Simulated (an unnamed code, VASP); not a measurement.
**AlP: VASP beside the unnamed code**

Aim: how closely do two programs agree when they are given the same cell, functional and k mesh? The cell is taken from a series of runs on this material, whose earlier steps may have relaxed, scaled, displaced or heated it; both programs get it as it stands.

Program: the unnamed code. Level of theory: plane waves, with VASP 6.6.1 beside it; PBE. Results are calculated unless marked as measured.

### 1. The structure

Symmetry: I-4m2, No. 119, tetragonal system. The conventional cell has a = 3.738 Å, b = 3.738 Å, c = 5.714 Å, α = 90.00°, β = 90.00°, γ = 90.00°. Al has 4 P at 2.35 Å nearest. Nearest to P lie 4 Al at 2.35 Å. Farther neighbours are not listed.

Structure file:

```cif
data_structure
_symmetry_space_group_name_H-M 'P 1'
_symmetry_Int_Tables_number 1
_cell_length_a 3.8923
_cell_length_b 3.8923
_cell_length_c 3.7384
_cell_angle_alpha 61.300
_cell_angle_beta 61.300
_cell_angle_gamma 57.400
_cell_volume 39.93
loop_
_atom_site_label
_atom_site_type_symbol
_atom_site_fract_x
_atom_site_fract_y
_atom_site_fract_z
_atom_site_occupancy
Al1 Al 0.00000 0.00000 0.00000 1
P2 P 0.75000 0.75000 0.75000 1
```

### 2. The unnamed code: zone-centre phonons, PBE, pair 1

The unnamed code runs on its PAW soft_1 files.

Second derivatives magnify differences that forces hide, and they need a tight electronic threshold.

input.yaml

```yaml
crystal:
  lattice:
    - [0.0, 2.6434353958, 2.8569916895]
    - [2.6434353958, 0.0, 2.8569916895]
    - [2.6434353958, 2.6434353958, 0.0]
  atoms:
    - { symbol: Al, position: [0.0, 0.0, 0.0] }
    - { symbol: P, position: [0.75, 0.75, 0.75] }
kpoints:
  mp_grid: { grid: [12, 12, 12] }
hamiltonian:
  xc: pbe
  pseudopotentials: { kind: paw, paw: { folder: soft_1 } }
scf:
  occupations: { method: fixed }
output:
  eigenvalues: true
phonons:
  method: dfpt
  dielectric: true
  rigid_motions: translations
```

Command:

```console
dft run input.yaml --threads 4 --pin off --max-ram 10240MiB --backend cpu --events-out ev --progress --plain --runs-dir out
```

Numbers of over 12 decimals in the logs are rounded to 6 here.

What it wrote:

```text
Engine: dft, aarch64-unknown-linux-gnu
Pseudopotentials: kind: paw
Pseudopotential: Al, paw, valence charge 3, recommended cutoff 420 eV (normal), soft_1/Al.paw
Pseudopotential: P, paw, valence charge 5, recommended cutoff 420 eV (normal), soft_1/P.paw
Functional definition: PBE
  parameter kappa = 0.804
  parameter beta = 0.066725
  exchange = pbe_x(kappa = kappa, mu = beta*pi^2/3)
  correlation = pbe_c(beta = beta)
Crystal: 2 atoms, lattice volume = 39.928 Å³
Basis set: ecut = 420 eV, 781 PW (Γ), exchange–correlation on 54×54×54 points (8 copies of the dense FFT grid, shifted against one another)
Bands: 8, of which v1, the nominal top of the filled ones, is band 4 counted from 1 (3 counted from 0)
Symmetry: 8 space group operations
k-points: 868 of 1728 (irreducible under 1 space group operation, time reversal used)
Non-local potential: Al, projectors of the file, l = 0: 2, l = 1: 2, l = 2: 1
Non-local potential: P, projectors of the file, l = 0: 2, l = 1: 2, l = 2: 1
PAW form: soft (Blöchl's): semilocal exchange-correlation on the pseudo side does not see the compensation charge
PAW one-centre angular grid: Al, 110 points (default); XC on 64 Gauss nodes
PAW one-centre angular grid: P, 110 points (default); XC on 64 Gauss nodes
Initial density: superposition of atomic densities (chi_scale 0.1, normalization cell, long waves kept (reshape's long-wave potential 0.00 eV rms))
Initial wavefunctions: pseudopotential atomic-orbital guess
Functional: x = pbe(κ = 0.804, μ = 0.219515), c = pbe(β = 0.066725)
SCF iter   1: F=—  HF=-1294.676409 eV  |F-HF|=—  |Δ(HF+E_count)|=         —  Δρ=4.56e-2  dr2=1.08e0  ethr=3.10e-3  ⟨swp⟩=5.4  Hψ=51185  notcnv=0  defer=1719
preconditioner: auto → none  [insulator: Δε(μ)=1.865 eV  Ē_g=10.294 eV  n_scr=8 (ndim 8)  ℏωp=16.6 eV  f_vac=0.000  ε∞_Penn≈3.6]
SCF iter   2: F=—  HF=-1294.405332 eV  |F-HF|=—  |Δ(HF+E_count)|=   2.71e-1  Δρ=1.91e-2  dr2=1.02e-1  ethr=3.10e-3  ⟨swp⟩=3.4  Hψ=19819  notcnv=0  defer=1704
SCF iter   3: F=—  HF=-1294.389724 eV  |F-HF|=—  |Δ(HF+E_count)|=   1.56e-2  Δρ=6.34e-3  dr2=1.27e-2  ethr=1.27e-3  ⟨swp⟩=1.7  Hψ=7807  notcnv=0  defer=1710
SCF iter   4: F=—  HF=-1294.388431 eV  |F-HF|=—  |Δ(HF+E_count)|=   1.29e-3  Δρ=5.09e-4  dr2=8.73e-5  ethr=1.58e-4  ⟨swp⟩=3.0  Hψ=10863  notcnv=0  defer=1735
SCF iter   5: F=—  HF=-1294.388474 eV  |F-HF|=—  |Δ(HF+E_count)|=   4.22e-5  Δρ=6.48e-5  dr2=1.18e-6  ethr=1.09e-6  ⟨swp⟩=2.1  Hψ=11818  notcnv=0  defer=1722
SCF iter   6: F=—  HF=-1294.388475 eV  |F-HF|=—  |Δ(HF+E_count)|=   1.19e-6  Δρ=1.29e-5  dr2=4.84e-8  ethr=1.47e-8  ⟨swp⟩=2.3  Hψ=10374  notcnv=0  defer=1045
SCF iter   7: F=—  HF=-1294.388475 eV  |F-HF|=—  |Δ(HF+E_count)|=   1.20e-8  Δρ=8.56e-7  dr2=3.80e-10  ethr=6.06e-10  ⟨swp⟩=2.5  Hψ=10282  notcnv=0  defer=1046
SCF iter   8: F=-1294.388475 eV  HF=-1294.388475 eV  |F-HF|=6.82e-13  |Δ(HF+E_count)|=  6.43e-11  Δρ=1.30e-7  dr2=4.47e-12  ethr=1.25e-12  ⟨swp⟩=10.3  Hψ=59739  notcnv=0
SCF 1 converged in 8 iterations: F = -1294.388475 eV  dr2 = 4.47e-12
  greatest PAW one-centre occupation: 0.774 electrons in one spin orbital (limit 2), on the P atom at site 1 (counted from 0), in its partial waves of l = 0
NSCF: frozen V_eff on 3 k-points
DFPT response loops at Γ: preconditioner auto → none (the input reference at scf.mixing.eps_inf says where Resta's filter doesn't serve); β = 0.50; Broyden in place of MSR1
── the response to a field inside a basis, on 12×12×12 k-points: an SCF that follows is theirs, and a resumed run solves both again ──
Bands: 5, of which v1, the nominal top of the filled ones, is band 4 counted from 1 (3 counted from 0)
k-points: 468 of 1728 (irreducible under 2 space group operations, time reversal used)
Initial density: handed on by an earlier stage of this run
Initial wavefunctions: pseudopotential atomic-orbital guess (no wavefunctions were taken with the density)
Eigensolver: Dense (468 Hₖ)
SCF iter   1: F=—  HF=-1294.388037 eV  |F-HF|=—  |Δ(HF+E_count)|=         —  Δρ=2.45e-5  dr2=4.16e-8  ethr=1.00e-1
preconditioner: auto → none  [insulator: Δε(μ)=1.360 eV  Ē_g=7.845 eV  n_scr=8 (ndim 8)  ℏωp=16.6 eV  f_vac=0.000  ε∞_Penn≈5.5]
SCF iter   2: F=-1294.388038 eV  HF=-1294.388037 eV  |F-HF|=1.13e-7  |Δ(HF+E_count)|=   3.30e-7  Δρ=1.25e-5  dr2=1.10e-8  ethr=5.20e-10
SCF 1 converged in 2 iterations: F = -1294.388038 eV  dr2 = 1.10e-8
DFPT response loops at Γ: mixed as the last ones told, above
SCF converged after 8 iterations
Free energy (F): -1294.388475 eV
Harris-Foulkes:  -1294.388475 eV  (|F-HF|=6.82e-13)
Internal energy: -1294.388475 eV  (E = F + TS)
E sigma→0 (E₀):  -1294.388475 eV
Fermi energy:    5.372236 eV
--- Per-component energies (eV) ---
  E_band       = 5.970713
  E_kinetic    = 92.769605
  E_local      = -76.567389  (includes V_loc(G=0)·N_el)
  E_nonlocal   = 42.773096
  E_hartree    = 24.612273
  E_xc         = -111.190705
  E_vxc        = -90.905628  (∫ρ·V_xc dr)
  E_paw        = -1027.804297  (= ΣΔE_a)
  E_vpaw       = -11.323514  (= ΣTr[D̂ρ^β])
  E_aug_tail   = -0.000002  (compensation charges beyond the density's cutoff)
  E_ewald      = -238.981056
  E_smearing   = -0.000000  (= −TS)
  E_closure    = 0.000000  (closes the sum)
  Σ components = -1294.388475   (vs F -1294.388475, Δ=0.00e0)
--- Band table (eV; the first three rows and the last of 868) ---
  k-point 0: bands = ["-6.3811", "4.9464", "5.3722", "5.3722", "8.6348", "9.8151", "9.8151", "9.8987"]
  k-point 1: bands = ["-6.3021", "4.5343", "5.0618", "5.3185", "8.9666", "9.8689", "9.9578", "10.1250"]
  k-point 2: bands = ["-6.0705", "3.3361", "4.7904", "5.1870", "8.8805", "10.2170", "10.2977", "10.9964"]
  k-point 867: bands = ["-4.6496", "-0.3783", "4.1157", "4.7989", "7.9101", "9.9333", "10.4090", "13.5977"]
--- Phonons (Γ-DFPT): 4 representative perturbations + reference, on 868 of 1728 k-points (Σ response iterations 12) ---
  k mesh reduced under 1 symmetry operation, with k and −k counted as one. Each operation leaves every solved perturbation unchanged. A smaller set is not considered because the run solves the response to a homogeneous field
  ASR residual: 6.578e-5 → 0.000e0 eV/Å²; symmetrization residual: 8.807e-7 eV/Å²
  ASR residual per site (eV/Å²): 1.10e-5 6.58e-5
  Γ frequencies (cm⁻¹): 0.00 0.00 0.00 441.44 441.44 455.26
  ε∞ (high-frequency dielectric tensor):
        8.020352    -0.000000     0.000000
       -0.000000     8.020352     0.000000
        0.000000     0.000000     8.456378
  ε⁰ (static dielectric tensor: ions relaxed, cell fixed):
       10.029733    -0.000000     0.000000
       -0.000000    10.029733     0.000000
        0.000000     0.000000    10.895857
  ε⁰ − ε∞ (ionic part):
        2.009381     0.000000     0.000000
        0.000000     2.009381     0.000000
        0.000000     0.000000     2.439478
  softest optical mode at Γ: 441.44 cm⁻¹; the repairs (sum rule, projections) moved no ω² at Γ by more than (0.79 cm⁻¹)²
  Born effective charges Z* (e; rows j = field, columns β = displacement):
    site 0:
         2.14047    0.00000    0.00000
         0.00000    2.14047    0.00000
        -0.00000    0.00000    2.43229
    site 1:
        -2.14047   -0.00000   -0.00000
         0.00000   -2.14047   -0.00000
         0.00000   -0.00000   -2.43229
  Z* charge neutrality: 6.714e-4 e pre-enforcement
  solved inside a basis spanned on kpoints, on 12×12×12 k-points, its susceptibility summed on 16×16×16: ε∞ is read to err by 2.3e-2, Z* by 8.6e-3 e (field_mesh: kpoints solves on kpoints); Z* is corrected for what the basis lacks
  optical modes at Γ without the LO–TO term, one row a degenerate level:
      ω (cm⁻¹)  modes    IR ((D/Å)²/amu)
        441.44      2            14.6604
        455.26      1             9.4651
  optical modes at Γ + LO–TO along q̂ = [1.0000, 0.0000, 0.0000]:
      ω (cm⁻¹)  modes    IR ((D/Å)²/amu)
        441.44      1             7.3302
        455.26      1             9.4651
        493.65      1             7.3302
  optical modes at Γ + LO–TO along q̂ = [0.0000, 1.0000, 0.0000]:
      ω (cm⁻¹)  modes    IR ((D/Å)²/amu)
        441.44      1             7.3302
        455.26      1             9.4651
        493.65      1             7.3302
  optical modes at Γ + LO–TO along q̂ = [0.0000, 0.0000, 1.0000]:
      ω (cm⁻¹)  modes    IR ((D/Å)²/amu)
        441.44      2            14.6604
        516.77      1             9.4651
```

Wall time 58 s (4 threads of Arm Neoverse V1, shared host); peak memory 1.1 GiB.

Reading the cycles: dr2 is the Hartree energy of the density residual (eV), the measure of convergence; HF is the Harris–Foulkes estimate of the energy, which meets the free energy F at convergence.

[end of part 1 of 3]

[Lines on the potential files, build, host, timing and source positions are cut from VASP's logs without a mark.]

[Logs are printed without paths, hosts, clocks, repeated set-up lines and the standing remarks that a program may print on its own settings, such as how far it seeks lower states.]

[Hosts, paths, dates, database ids (printed as entryN), source tags and the programs' standing remarks are cut or masked in the printed files.]

[VASP runs that did not converge can be left out without a line of their own.]
